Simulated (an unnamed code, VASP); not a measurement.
# EuNiGe3: VASP beside the unnamed code, part 2 of 2

Wanted: the spread between two codes on one cell, functional and k mesh. The cell is taken from a series of runs on this material, whose earlier steps may have relaxed, scaled, displaced or heated it; both programs get it as it stands.

VASP 6.6.1 and the unnamed code.

So far: The starting structure; the unnamed code: single point, PBE, DFT+U.

## (3) VASP: single point, PBE, DFT+U

Level of this step: PBE, DFT+U (Eu f 6 eV), spin-polarised from a ferromagnetic start; plane waves and PAW (Eu, Ni, Ge_d) (VASP).

The same cell, functional, mesh and smearing now go to VASP, with its own data sets and cutoff.

Lines of VASP's logs that name or quote its potential files are left out.

File INCAR:

```
SYSTEM = EuNiGe3
PREC = Accurate
ENCUT = 450
EDIFF = 1E-06
NELM = 150
ISMEAR = -1
SIGMA = 0.05
LREAL = .FALSE.
ALGO = Normal
GGA = PE
NBANDS = 98
ISPIN = 2
MAGMOM = 6.88 6.88 -0.03 -0.03 -0.01 -0.01 -0.01 -0.01 -0.01 -0.01
LDAU = .TRUE.
LDAUTYPE = 2
LDAUL = 3 -1 -1
LDAUU = 6 0 0
LDAUJ = 0 0 0
LDAUPRINT = 1
LASPH = .TRUE.
LMAXMIX = 6
AMIX = 0.2
BMIX = 1E-04
AMIX_MAG = 0.8
BMIX_MAG = 1E-04
LORBIT = 11
LWAVE = .FALSE.
LCHARG = .FALSE.
KPAR = 4
ISIF = 2
```

File POSCAR:

```
EuNiGe3
1.0
    2.1657615800     -2.1657615800     -4.9064798700
    2.1657615800     -2.1657615800      4.9064798700
   -4.3315231600     -4.3315231600      0.0000000000
Eu Ni Ge
2 2 6
Direct
    0.4983670100      0.5016329900      0.5000000000
    0.9983670100      0.0016329900      0.0000000000
    0.1540623200      0.8459376800      0.5000000000
    0.6540623200      0.3459376800      0.0000000000
    0.5026270900      0.9973729100      0.2500000000
    0.0026270900      0.4973729100      0.7500000000
    0.0026270900      0.4973729100      0.2500000000
    0.5026270900      0.9973729100      0.7500000000
    0.9168154900      0.0831845100      0.5000000000
    0.4168154900      0.5831845100      0.0000000000
```

File KPOINTS:

```
Automatic mesh
0
Gamma
6 6 4
0 0 0
```

Potentials, in the order of the species: Eu, Ni and Ge_d (PBE family, release 64).

On the command line:

```console
$ mpirun -np 4 vasp_std
```

Numbers of over 12 decimals in the logs are rounded to 6 here.

The program printed:

```text
[banner, memory and clock lines left out]
running    4 mpi-ranks, on    1 nodes
 distrk:  each k-point on    1 cores,    4 groups
 distr:  one band on    1 cores,    1 groups

 POSCAR found type information on POSCAR EuNiGe
 POSCAR found :  3 types and      10 ions
 LDA part: xc-table for (Slater+PW92), standard interpolation
 POSCAR, INCAR and KPOINTS ok, starting setup
 FFT: planning ... GRIDC
 FFT: planning ... GRID_SOFT
 FFT: planning ... GRID
 WAVECAR not read
 entering main loop
       N       E                     dE             d eps       ncg     rms          rms(c)
DAV:   1     0.154261657124E+04    0.15426E+04   -0.43568E+04 22408   0.471E+03
DAV:   2     0.420053867556E+03   -0.11226E+04   -0.99275E+03 19592   0.117E+03
DAV:   3     0.201197224226E+02   -0.39993E+03   -0.36870E+03 15720   0.286E+02
DAV:   4    -0.462101616512E+02   -0.66330E+02   -0.64275E+02 20172   0.125E+02
DAV:   5    -0.547525527517E+02   -0.85424E+01   -0.84611E+01 27168   0.472E+01    0.120E+02
DAV:   6    -0.715947215578E+02   -0.16842E+02   -0.68663E+01 27544   0.848E+01    0.512E+01
DAV:   7    -0.643544103972E+02    0.72403E+01   -0.21764E+01 25304   0.427E+01    0.274E+01
DAV:   8    -0.646605635680E+02   -0.30615E+00   -0.37736E+00 27656   0.237E+01    0.193E+01
DAV:   9    -0.644907975987E+02    0.16977E+00   -0.14173E+00 24608   0.114E+01    0.168E+01
DAV:  10    -0.647607697723E+02   -0.26997E+00   -0.16016E+00 21848   0.159E+01    0.880E+00
DAV:  11    -0.644900012369E+02    0.27077E+00   -0.11492E+00 22552   0.132E+01    0.407E+00
DAV:  12    -0.644363528310E+02    0.53648E-01   -0.31934E-01 26152   0.701E+00    0.401E+00
DAV:  13    -0.644422717346E+02   -0.59189E-02   -0.90807E-02 27960   0.133E+00    0.294E+00
DAV:  14    -0.644395461247E+02    0.27256E-02   -0.28655E-02 26592   0.911E-01    0.111E+00
DAV:  15    -0.644400793360E+02   -0.53321E-03   -0.66715E-03 25976   0.383E-01    0.631E-01
DAV:  16    -0.644398693694E+02    0.20997E-03   -0.19514E-03 27352   0.354E-01    0.242E-01
DAV:  17    -0.644399369359E+02   -0.67567E-04   -0.88217E-04 25416   0.144E-01    0.160E-01
DAV:  18    -0.644399413010E+02   -0.43651E-05   -0.28618E-04 26600   0.139E-01    0.127E-01
DAV:  19    -0.644399411608E+02    0.14024E-06   -0.11879E-04 26240   0.710E-02    0.793E-02
DAV:  20    -0.644399458701E+02   -0.47093E-05   -0.53221E-05 24728   0.568E-02    0.273E-02
DAV:  21    -0.644399469587E+02   -0.10886E-05   -0.17319E-05 18816   0.239E-02    0.204E-02
DAV:  22    -0.644399474088E+02   -0.45001E-06   -0.56239E-06 15240   0.143E-02
   1 F= -.64439947E+02 E0= -.64429380E+02  d E =-.211345E-01  mag=    13.9352
```

From OUTCAR (step 3):

```text
ion  position               nearest neighbor table
   1  0.498  0.502  0.500-   9 3.17  10 3.17  10 3.17   9 3.17
   2  0.998  0.002  0.000-  10 3.17   9 3.17   9 3.17  10 3.17
   3  0.154  0.846  0.500-   9 2.33   6 2.37   7 2.37   8 2.37   5 2.37
   4  0.654  0.346  0.000-  10 2.33   6 2.37   7 2.37   8 2.37   5 2.37
   5  0.503  0.997  0.250-   3 2.37   4 2.37   9 2.70  10 2.70
   6  0.003  0.497  0.750-   3 2.37   4 2.37   9 2.70  10 2.70
   7  0.003  0.497  0.250-   3 2.37   4 2.37   9 2.70  10 2.70
   8  0.503  0.997  0.750-   3 2.37   4 2.37   9 2.70  10 2.70
   9  0.917  0.083  0.500-   3 2.33   5 2.70   6 2.70   7 2.70   8 2.70   2 3.17   1 3.17   2 3.17
                             1 3.17
  10  0.417  0.583  0.000-   4 2.33   5 2.70   6 2.70   7 2.70   8 2.70   1 3.17   2 3.17   1 3.17
                             2 3.17

  LATTYP: Found a base centered orthorhombic cell.
 ALAT       =     6.1256987986
 B/A-ratio  =     1.6019331121
 C/A-ratio  =     1.0000000000

 Subroutine GETGRP returns: Found  4 space group operations
 (whereof  4 operations were pure point group operations)

The static configuration has the point symmetry C_2v.

 Found     39 irreducible k-points:

   k-points           NKPTS =     39   k-points in BZ     NKDIM =     39   number of bands    NBANDS=     98

   dimension x,y,z NGX =    40 NGY =   40 NGZ =   42
   dimension x,y,z NGXF=    80 NGYF=   80 NGZF=   84

   ENCUT  =  450.0 eV  33.07 Ry    5.75 a.u.  10.00 10.00 10.60*2*pi/ulx,y,z

   NELECT =     138.0000    total number of electrons

 k-points in reciprocal lattice and weights: Automatic mesh
   0.00000000  0.00000000  0.00000000       0.007
   0.16666667  0.00000000  0.00000000       0.028
   0.33333333 -0.00000000  0.00000000       0.028
   0.50000000  0.00000000  0.00000000       0.014
   0.16666667  0.16666667  0.00000000       0.014
   0.33333333  0.16666667  0.00000000       0.028
   0.50000000  0.16666667  0.00000000       0.028
  -0.33333333  0.16666667  0.00000000       0.028
  -0.16666667  0.16666667  0.00000000       0.014
[...]
-0.33333333  0.33333333  0.50000000       0.014
   0.50000000  0.50000000  0.50000000       0.007

atom =   1  type =  1  l = 3

 onsite density matrix

spin component  1

  0.9681 -0.0000  0.0053  0.0000 -0.0001 -0.0000 -0.0006
 -0.0000  0.9630 -0.0000 -0.0004 -0.0000 -0.0000  0.0000
  0.0053 -0.0000  0.9679 -0.0000  0.0002  0.0000  0.0001
  0.0000 -0.0004 -0.0000  0.9733 -0.0000  0.0000 -0.0000
 -0.0001 -0.0000  0.0002 -0.0000  0.9679  0.0000 -0.0053
 -0.0000 -0.0000  0.0000  0.0000  0.0000  0.9712  0.0000
 -0.0006  0.0000  0.0001 -0.0000 -0.0053  0.0000  0.9681

spin component  2

  0.0013 -0.0000 -0.0004  0.0000 -0.0000  0.0000 -0.0000
 -0.0000  0.0015  0.0000 -0.0000  0.0000  0.0000  0.0000
 -0.0004  0.0000  0.0012 -0.0000  0.0000  0.0000  0.0000
  0.0000 -0.0000 -0.0000  0.0016 -0.0000 -0.0000  0.0000
 -0.0000  0.0000  0.0000 -0.0000  0.0012  0.0000  0.0004
  0.0000  0.0000  0.0000 -0.0000  0.0000  0.0020 -0.0000
 -0.0000  0.0000  0.0000  0.0000  0.0004 -0.0000  0.0013

 occupancies and eigenvectors

  o =  0.0008  v =  0.0000  0.0000  0.0000  0.0000  0.0000  0.0000  0.0000  0.4610  0.0000  0.5362  0.0000 -0.5362  0.0000  0.4610      0.0000  0.0000  0.0000  0.0000  0.0000  0.0000  0.0000  0.0000  0.0000  0.0000  0.0000  0.0000  0.0000  0.0000
  o =  0.0009  v =  0.0000  0.0000  0.0000  0.0000  0.0000  0.0000  0.0000 -0.4563 -0.0000 -0.5402  0.0000 -0.5402  0.0000  0.4563      0.0000  0.0000  0.0000  0.0000  0.0000  0.0000  0.0000  0.0000  0.0000  0.0000  0.0000  0.0000  0.0000  0.0000
[...]
o =  0.9731  v = -0.4941 -0.0000 -0.5058  0.0000  0.5058 -0.0000 -0.4941  0.0000  0.0000  0.0000  0.0000  0.0000  0.0000  0.0000      0.0000  0.0000  0.0000  0.0000  0.0000  0.0000  0.0000  0.0000  0.0000  0.0000  0.0000  0.0000  0.0000  0.0000
  o =  0.9733  v =  0.0000 -0.0407  0.0000  0.9992  0.0000 -0.0000 -0.0000  0.0000  0.0000  0.0000  0.0000  0.0000  0.0000  0.0000      0.0000  0.0000  0.0000  0.0000  0.0000  0.0000  0.0000  0.0000  0.0000  0.0000  0.0000  0.0000  0.0000  0.0000
  o =  0.9735  v =  0.5130 -0.0000  0.4867 -0.0000  0.4867  0.0000 -0.5130  0.0000  0.0000  0.0000  0.0000  0.0000  0.0000  0.0000      0.0000  0.0000  0.0000  0.0000  0.0000  0.0000  0.0000  0.0000  0.0000  0.0000  0.0000  0.0000  0.0000  0.0000

 average (electrostatic) potential at core
       1 -34.7009       2 -34.7009       3 -85.2361       4 -85.2361       5 -72.8338
       6 -72.8338       7 -72.8338       8 -72.8338       9 -72.7596      10 -72.7596

 E-fermi :   6.3182

 spin component 1
 k-point     1 :       0.0000    0.0000    0.0000
  band No.  band energies     occupation
    ...
     71       5.1894      1.00000
     72       5.2045      1.00000
     73       5.2066      1.00000
     74       5.2074      1.00000
     75       5.2267      1.00000
     76       6.5830      0.00498
     77       6.8806      0.00001
     78       6.8829      0.00001
     79       7.6069      0.00000
     80       8.3622      0.00000
    ...

 k-point     2 :       0.1667    0.0000    0.0000
  band No.  band energies     occupation
    ...
     73       5.2376      1.00000
     74       5.2619      1.00000
     75       5.2706      1.00000
     76       6.1038      0.98645
     77       6.2782      0.69010
     78       7.7188      0.00000
     79       7.7448      0.00000
     80       8.0445      0.00000
     81       8.8176      0.00000
     82       9.8615      0.00000
    ...

 k-point     3 :       0.3333   -0.0000    0.0000
  band No.  band energies     occupation
    ...
     73       5.3299      1.00000
     74       5.3837      1.00000
     75       5.5642      1.00000
     76       5.8887      0.99981
     77       6.0949      0.98865
     78       7.6339      0.00000
     79       7.8900      0.00000
     80       8.5197      0.00000
     81       8.9771      0.00000
     82       8.9797      0.00000
    ...

 k-point     4 :       0.5000    0.0000    0.0000
  band No.  band energies     occupation
    ...
     72       5.2962      1.00000
     73       5.3311      1.00000
     74       5.3311      1.00000
     75       5.8013      0.99997
     76       5.8013      0.99997
     77       7.1742      0.00000
     78       7.1742      0.00000
     79       7.6456      0.00000
     80       7.6456      0.00000
     81       9.3722      0.00000
    ...

 k-point     5 :       0.1667    0.1667    0.0000
  band No.  band energies     occupation
    ...
     73       5.2842      1.00000
     74       5.3114      1.00000
     75       5.4378      1.00000
     76       5.4878      1.00000
     77       6.1155      0.98295
     78       8.0261      0.00000
     79       8.2243      0.00000
     80       8.4279      0.00000
     81       8.7166      0.00000
     82       8.7246      0.00000
    ...

 k-point     6 :       0.3333    0.1667    0.0000
  band No.  band energies     occupation
    ...
     72       5.2414      1.00000
     73       5.3636      1.00000
     74       5.4608      1.00000
     75       5.5733      1.00000
     76       6.1401      0.97241
     77       7.1261      0.00000
     78       7.2681      0.00000
     79       7.5335      0.00000
     80       7.7259      0.00000
     81       8.6619      0.00000
    ...

  Total        3.3162799      3.3162799      4.0255873      0.2054831      0.0000000      0.0000000
  in kB       28.8589456     28.8589456     35.0314840      1.7881563      0.0000000      0.0000000
  external PRESSURE =      30.9164584 kB  Pullay stress =       0.0000000 kB

  energy-cutoff  :      450.00
  volume of cell :      184.11
      direct lattice vectors                 reciprocal lattice vectors
     2.165761580 -2.165761580 -4.906479870     0.115432835 -0.115432835 -0.101906053
     2.165761580 -2.165761580  4.906479870     0.115432835 -0.115432835  0.101906053
    -4.331523160 -4.331523160  0.000000000    -0.115432835 -0.115432835  0.000000000

 POSITION                                       TOTAL-FORCE (eV/Angst)
 -----------------------------------------------------------------------------------
      0.00000     -4.33152      0.01602        -0.000000     -0.000000     -0.126427
      2.16576     -2.16576     -4.89046         0.000000      0.000000     -0.126427
      0.00000     -4.33152      3.39467        -0.000000     -0.000000      0.096970
      2.16576     -2.16576     -1.51181         0.000000      0.000000      0.096970
      2.16576     -4.33152      2.42746        -0.000000     -0.000000      0.050669
     -2.16576     -4.33152      2.42746        -0.000000     -0.000000      0.050669
      0.00000     -2.16576      2.42746         0.000000      0.000000      0.050669
      0.00000     -6.49728      2.42746         0.000000      0.000000      0.050669
      0.00000     -4.33152     -4.09019        -0.000000     -0.000000     -0.071881
      2.16576     -2.16576      0.81629         0.000000      0.000000     -0.071881
 -----------------------------------------------------------------------------------
    total drift:                                0.000000      0.000000      0.007257

  FREE ENERGIE OF THE ION-ELECTRON SYSTEM (eV)
  ---------------------------------------------------
  free  energy   TOTEN  =       -64.4399474088 eV

  energy  without entropy=      -64.4188129463  energy(sigma->0) =      -64.42938018

 total charge
# of ion       s       p       d       f       tot
--------------------------------------------------
    1        2.029   5.764   0.349   6.782  14.924
    2        2.029   5.764   0.349   6.782  14.924
    3        0.477   0.547   8.427   0.000   9.451
    4        0.477   0.547   8.427   0.000   9.451
    5        1.175   1.134  10.043   0.000  12.352
    6        1.175   1.134  10.043   0.000  12.352
    7        1.175   1.134  10.043   0.000  12.352
    8        1.175   1.134  10.043   0.000  12.352
    9        1.168   1.182  10.034   0.000  12.384
   10        1.168   1.182  10.034   0.000  12.384
--------------------------------------------------
tot         12.047  19.522  77.795  13.563 122.927

 magnetization (x)
# of ion       s       p       d       f       tot
--------------------------------------------------
    1       -0.014  -0.115   0.065   6.762   6.697
    2       -0.014  -0.115   0.065   6.762   6.697
    3       -0.005  -0.007  -0.020   0.000  -0.032
    4       -0.005  -0.007  -0.020   0.000  -0.032
    5       -0.004  -0.012   0.001   0.000  -0.015
    6       -0.004  -0.012   0.001   0.000  -0.015
    7       -0.004  -0.012   0.001   0.000  -0.015
    8       -0.004  -0.012   0.001   0.000  -0.015
    9       -0.005  -0.008   0.002   0.000  -0.011
   10       -0.005  -0.008   0.002   0.000  -0.011
--------------------------------------------------
tot         -0.064  -0.307   0.097  13.524  13.249

[... 6 further parts left out ...]
```

The magnetic state follows from one typed start and may not be the lowest. The k-mesh is coarse for a metal.

## (4) Comparison

Known differences besides the potentials themselves: VASP starts from the moments at which the unnamed code ended; U acts on the PAW sphere in VASP and on atomic orbitals in the unnamed code, so only states and trends compare; the data sets hold 154 valence electrons in the unnamed code (default PAW (the set named soft_2) files) and 138 in VASP; the cutoff is 420 eV in the unnamed code and 450 eV in VASP; site moments are counted in spheres of each program's own size. Total energies have different zeros and are not compared.

Compared:

```csv
quantity,unnamed code,VASP,difference
total moment (μB),13.96,13.94,+0.02
moment on Eu1 (μB),6.88,6.70,+0.19
moment on Eu2 (μB),6.88,6.70,+0.19
```

VASP's last cycles still show a density residual of 2e-03, so its state may not be settled.

## (5) Outcome

```yaml
difference_in_total_moment_single_point_pbe_dft_u: 0.020 μB
```

**Reading.** The difference in total moment is 0.020 μB (single point, PBE, DFT+U). How closely two codes agree says nothing of how well the functional describes the real material.

[Lines on the potential files, build, host, timing and source positions are cut from VASP's logs without a mark.]

[Logs are printed without paths, hosts, clocks, repeated set-up lines and the standing remarks that a program may print on its own settings, such as how far it seeks lower states.]

[Hosts, paths, dates, database ids (printed as entryN), source tags and the programs' standing remarks are cut or masked in the printed files.]
